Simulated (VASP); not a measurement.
# Mo3Pt (Pm-3m) in VASP: a series of runs

The runs below take Mo3Pt through single point, with PBEsol.

Program: VASP 6.6.1. These are calculated values, not measurements. Logs are shortened: lines on timing, memory, paths and dates and some standing lists are left out, and cuts for length are marked.

### 1 The cell of the first run

The structure is cubic, space group Pm-3m (No. 221). Conventional cell: a = 3.947 Å, b = 3.947 Å, c = 3.947 Å, α = 90.00°, β = 90.00°, γ = 90.00°. Mo (site symmetry 4/mmm) has 8 Mo at 2.79 Å and 4 Pt at 2.79 Å within 3.7 Å. Pt (site symmetry m-3m) has 12 Mo at 2.79 Å within 3.7 Å.

### 2 Single point, PBEsol

Contents of INCAR:

```
ALGO = Normal
EDIFF = 1E-6
ENCUT = 520
GGA = PS
ISIF = 2
ISMEAR = -1
LASPH = T
LCHARG = F
LREAL = F
LWAVE = F
NBANDS = 34
NELM = 60
PREC = Accurate
SIGMA = 0.1
```

Contents of KPOINTS:

```
k-points
0
Gamma
  6 6 6
```

Contents of POSCAR:

```
Mo3Pt
1.0
    3.9473121628      0.0000000000      0.0000000000
    0.0000000000      3.9473121628      0.0000000000
    0.0000000000      0.0000000000      3.9473121628
Mo Pt
3 1
Direct
    0.0000000000      0.5000000000      0.5000000000
    0.5000000000      0.0000000000      0.5000000000
    0.5000000000      0.5000000000      0.0000000000
    0.0000000000      0.0000000000      0.0000000000
```

Potentials or basis: VASP PAW PBE potentials, release 64 (Mo_sv, Pt).

Started as:

```
> cat potpaw_PBE.64/Mo_sv/POTCAR potpaw_PBE.64/Pt/POTCAR > POTCAR
> mpirun -np 1 vasp_std > vasp.out
```

OUTCAR:

```text
EDIFF = 1E-6
   ENCUT = 520
   GGA = PS
   ISIF = 2
   ISMEAR = -1
   LASPH = T
   LREAL = F
   NELM = 60
   PREC = Accurate

 ion  position               nearest neighbor table
   1  0.000  0.500  0.500-   2 2.79   3 2.79   4 2.79   3 2.79   4 2.79   2 2.79   4 2.79   4 2.79
                             2 2.79   3 2.79   3 2.79   2 2.79
   2  0.500  0.000  0.500-   1 2.79   3 2.79   4 2.79   3 2.79   4 2.79   1 2.79   3 2.79   3 2.79
                             1 2.79   4 2.79   4 2.79   1 2.79
   3  0.500  0.500  0.000-   1 2.79   2 2.79   4 2.79   1 2.79   2 2.79   2 2.79   4 2.79   2 2.79
                             1 2.79   4 2.79   1 2.79   4 2.79
   4  0.000  0.000  0.000-   1 2.79   2 2.79   3 2.79   1 2.79   2 2.79   1 2.79   3 2.79   1 2.79
                             2 2.79   3 2.79   2 2.79   3 2.79

  LATTYP: Found a simple cubic cell.
 ALAT       =     3.9473121628

  Lattice vectors:

 A1 = (   3.9473121628,   0.0000000000,   0.0000000000)
 A2 = (   0.0000000000,   3.9473121628,   0.0000000000)
 A3 = (   0.0000000000,   0.0000000000,   3.9473121628)

Analysis of symmetry for initial positions (statically):
=====================================================================
 Subroutine PRICEL returns:
 Original cell was already a primitive cell.

 Routine SETGRP: Setting up the symmetry group for a
 simple cubic supercell.

 Subroutine GETGRP returns: Found 48 space group operations
 (whereof 48 operations were pure point group operations)
 out of a pool of 48 trial point group operations.

The static configuration has the point symmetry O_h .

Analysis of symmetry for dynamics (positions and initial velocities):
=====================================================================
 Subroutine PRICEL returns:
 Original cell was already a primitive cell.

 Routine SETGRP: Setting up the symmetry group for a
 simple cubic supercell.

 Subroutine GETGRP returns: Found 48 space group operations
 (whereof 48 operations were pure point group operations)
 out of a pool of 48 trial point group operations.

The dynamic configuration has the point symmetry O_h .

 Subroutine INISYM returns: Found 48 space group operations
 (whereof 48 operations are pure point group operations),
 and found     1 'primitive' translations

----------------------------------------------------------------------------------------

                                     Primitive cell

  volume of cell :      61.5041

  direct lattice vectors                    reciprocal lattice vectors
     3.947312163  0.000000000  0.000000000     0.253336944  0.000000000  0.000000000
     0.000000000  3.947312163  0.000000000     0.000000000  0.253336944  0.000000000
     0.000000000  0.000000000  3.947312163     0.000000000  0.000000000  0.253336944

  length of vectors
     3.947312163  3.947312163  3.947312163     0.253336944  0.253336944  0.253336944

  position of ions in fractional coordinates (direct lattice)
     0.000000000  0.500000000  0.500000000
     0.500000000  0.000000000  0.500000000
     0.500000000  0.500000000  0.000000000
     0.000000000  0.000000000  0.000000000

  ion indices of the primitive-cell ions
   primitive index   ion index
                 1           1
                 2           2
                 3           3
                 4           4

----------------------------------------------------------------------------------------

 KPOINTS: k-points

Automatic generation of k-mesh.
 Grid dimensions read from file:
 generate k-points for:    6    6    6

 Generating k-lattice:

  Cartesian coordinates                     Fractional coordinates (reciprocal lattice)
     0.042222824  0.000000000  0.000000000     0.166666667  0.000000000  0.000000000
     0.000000000  0.042222824  0.000000000     0.000000000  0.166666667  0.000000000
     0.000000000  0.000000000  0.042222824     0.000000000  0.000000000  0.166666667

  Length of vectors
     0.042222824  0.042222824  0.042222824

  Shift w.r.t. Gamma in fractional coordinates (k-lattice)
     0.000000000  0.000000000  0.000000000

 Subroutine IBZKPT returns following result:
 ===========================================

 Found     20 irreducible k-points:

 Following reciprocal coordinates:
            Coordinates               Weight
  0.000000  0.000000  0.000000      1.000000
  0.166667  0.000000  0.000000      6.000000
  0.333333  0.000000  0.000000      6.000000
  0.500000  0.000000  0.000000      3.000000
  0.166667  0.166667  0.000000     12.000000
  0.333333  0.166667  0.000000     24.000000
[... 12 lines left out ...]
  0.500000  0.500000  0.333333      6.000000
  0.500000  0.500000  0.500000      1.000000
   k-points           NKPTS =     20   k-points in BZ     NKDIM =     20   number of bands    NBANDS=     34
   number of dos      NEDOS =    301   number of ions     NIONS =      4
   total plane-waves  NPLWV =  27000
   dimension x,y,z NGX =    30 NGY =   30 NGZ =   30
   dimension x,y,z NGXF=    60 NGYF=   60 NGZF=   60
   ions per type =               3   1
   NGX,Y,Z   is equivalent  to a cutoff of  12.63, 12.63, 12.63 a.u.
   NGXF,Y,Z  is equivalent  to a cutoff of  25.27, 25.27, 25.27 a.u.
 SYSTEM =  unknown system
   PREC   = accura    normal or accurate (medium, high low for compatibility)
   ISTART =      0    job   : 0-new  1-cont  2-samecut
   ICHARG =      2    charge: 1-file 2-atom 10-const
   ISPIN  =      1    spin polarized calculation?
   LNONCOLLINEAR =      F non collinear calculations
   LSORBIT =      F    spin-orbit coupling
   LASPH  =      T    aspherical Exc in radial PAW
   ENCUT  =  520.0 eV  38.22 Ry    6.18 a.u.   7.34  7.34  7.34*2*pi/ulx,y,z
   NELM   =     60;   NELMIN=  2; NELMDL= -5     # of ELM steps
   EDIFF  = 0.1E-05   stopping-criterion for ELM
   LREAL  =      F    real-space projection
   EDIFFG = 0.1E-04   stopping-criterion for IOM
   NSW    =      0    number of steps for IOM
   IBRION =     -1    ionic relax: 0-MD 1-quasi-New 2-CG
   NFREE  =      0    steps in history (QN), initial steepest desc. (CG)
   ISIF   =      2    stress and relaxation
   ISYM   =      2    0-nonsym 1-usesym 2-fastsym
   POTIM  = 0.5000    time-step for ionic-motion
   TEBEG  =    0.0;   TEEND  =   0.0 temperature during run
   PSTRESS=    0.0 pullay stress
   NELECT =      52.0000    total number of electrons
   NUPDOWN=      -1.0000    fix difference up-down
   EMIN   =  10.00;   EMAX   =-10.00  energy-range for DOS
   EFERMI =   0.00;   METHOD = LEGACY
   ISMEAR =    -1;   SIGMA  =   0.10  broadening in eV -4-tet -1-fermi 0-gaus
   EFERMI_NEDOS =   21; number of points for ismear=-14 and -15
   IALGO  =     38    algorithm
   IMIX   =      4    mixing-type and parameters
     AMIX     =   0.40;   BMIX     =  1.00
     AMIX_MAG =   1.60;   BMIX_MAG =  1.00
  volume/ion in A,a.u.               =      15.38       103.76
  Fermi-wavevector in a.u.,A,eV,Ry     =   1.548013  2.925320 32.604223  2.396343
  Thomas-Fermi vector in A             =   2.653024
   LORBIT       =      0    0 simple, 1 ext, 2 COOP (PROOUT), +10 PAW based schemes
   GGA     = PS    functional components
   LHFCALC =     F    Hartree Fock is set to
   AEXX    =    0.0000 exact exchange contribution
   IVDW    =     0    specifies the selected vdW correction
   LEPSILON=     F    determine dielectric tensor
   LRPA    =     F    only Hartree local field effects (RPA)
 non-spin polarized calculation
  energy-cutoff  :      520.00
  volume of cell :       61.50
 maximum number of plane-waves:      1675
 NGX is ok and might be reduce to    30
   NGX = 15   NGY = 15   NGZ = 15

 number of electron      52.0000012 magnetization

 Free energy of the ion-electron system (eV)
  ---------------------------------------------------
  ext. energy  EPLUGINS =         0.00000000
  ---------------------------------------------------
  free energy    TOTEN  =       -42.77633685 eV

  energy without entropy =      -42.66274657  energy(sigma->0) =      -42.71954171

 E-fermi :  12.0033     XC(G=0): -13.5953

 val. band max:       11.9739320947   @ k =   0.3333   0.3333   0.1667
 cond. band min:      12.0234215961   @ k =   0.5000   0.0000   0.0000
 fundamental gap:      0.0494895013
 Fermi energy:        12.0032563576

 k-point     1 :       0.0000    0.0000    0.0000
  band No.  band energies     occupation
      1     -48.7364      2.00000
      2     -48.4722      2.00000
      3     -48.4722      2.00000
      4     -23.2127      2.00000
      5     -23.2127      2.00000
      6     -23.2127      2.00000
[... 26 lines left out ...]
     33      16.0724      0.00000
     34      16.7758      0.00000

 k-point     2 :       0.1667    0.0000    0.0000
  band No.  band energies     occupation
      1     -48.7207      2.00000
      2     -48.4879      2.00000
      3     -48.4720      2.00000
      4     -23.1772      2.00000
      5     -23.1772      2.00000
      6     -23.1572      2.00000
[... 26 lines left out ...]
     33      15.6240      0.00000
     34      16.7776      0.00000

 k-point     3 :       0.3333    0.0000    0.0000
  band No.  band energies     occupation
      1     -48.6803      2.00000
      2     -48.5283      2.00000
      3     -48.4716      2.00000
      4     -23.0913      2.00000
      5     -23.0913      2.00000
      6     -23.0018      2.00000
[... 26 lines left out ...]
     33      15.0827      0.00000
     34      16.7811      0.00000
[... 556 lines left out ...]
 k-point    19 :       0.5000    0.5000    0.3333
  band No.  band energies     occupation
      1     -48.5589      2.00000
      2     -48.5587      2.00000
      3     -48.5587      2.00000
      4     -23.4509      2.00000
      5     -23.1553      2.00000
      6     -23.0943      2.00000
[... 26 lines left out ...]
     33      15.5878      0.00000
     34      15.6586      0.00000

 k-point    20 :       0.5000    0.5000    0.5000
  band No.  band energies     occupation
      1     -48.5585      2.00000
      2     -48.5585      2.00000
      3     -48.5585      2.00000
      4     -23.5237      2.00000
      5     -23.1511      2.00000
      6     -23.1511      2.00000
[... 26 lines left out ...]
     33      14.9328      0.00000
     34      16.1357      0.00000

------------------------ aborting loop because EDIFF is reached ----------------------------------------

  FORCE on cell =-STRESS in cart. coord.  units (eV):
  Direction    XX          YY          ZZ          XY          YZ          ZX
  --------------------------------------------------------------------------------------
  -------------------------------------------------------------------------------------
  Total       -1.7088681     -1.7088681     -1.7088681     -0.0000000      0.0000000      0.0000000
  in kB      -44.5158526    -44.5158526    -44.5158526     -0.0000000      0.0000000      0.0000000
  external PRESSURE =     -44.5158526 kB  Pullay stress =       0.0000000 kB

 VOLUME and BASIS-vectors are now :
 -----------------------------------------------------------------------------
  energy-cutoff  :      520.00
  volume of cell :       61.50
      direct lattice vectors                 reciprocal lattice vectors
     3.947312163  0.000000000  0.000000000     0.253336944  0.000000000  0.000000000
     0.000000000  3.947312163  0.000000000     0.000000000  0.253336944  0.000000000
     0.000000000  0.000000000  3.947312163     0.000000000  0.000000000  0.253336944

 POSITION                                       TOTAL-FORCE (eV/Angst)
 -----------------------------------------------------------------------------------
      0.00000      1.97366      1.97366         0.000000      0.000000      0.000000
      1.97366      0.00000      1.97366         0.000000      0.000000      0.000000
      1.97366      1.97366      0.00000         0.000000      0.000000      0.000000
      0.00000      0.00000      0.00000         0.000000      0.000000      0.000000
 -----------------------------------------------------------------------------------
    total drift:                                0.000000      0.000000     -0.000000

  FREE ENERGIE OF THE ION-ELECTRON SYSTEM (eV)
  ---------------------------------------------------
  free  energy   TOTEN  =       -42.7763368544 eV

  energy  without entropy=      -42.6627465658  energy(sigma->0) =      -42.71954171
```

Run time: 64 s. Hardware: 1 thread of Intel Xeon 8259CL, shared host; peak memory 0.19 GiB.

Results:

```
Free energy            : -42.7763 eV
Pressure               : -4.5 GPa
Band gap on the k mesh : zero (band 26 reaches 14.89 eV, above the bottom of band 27 at 11.41 eV)
```

Caveat: the PAW data sets were made with another functional, which shifts forces and pressure a little; spin-orbit coupling is left out, which moves the levels of the heavy elements.

[end of part 1 of 3]
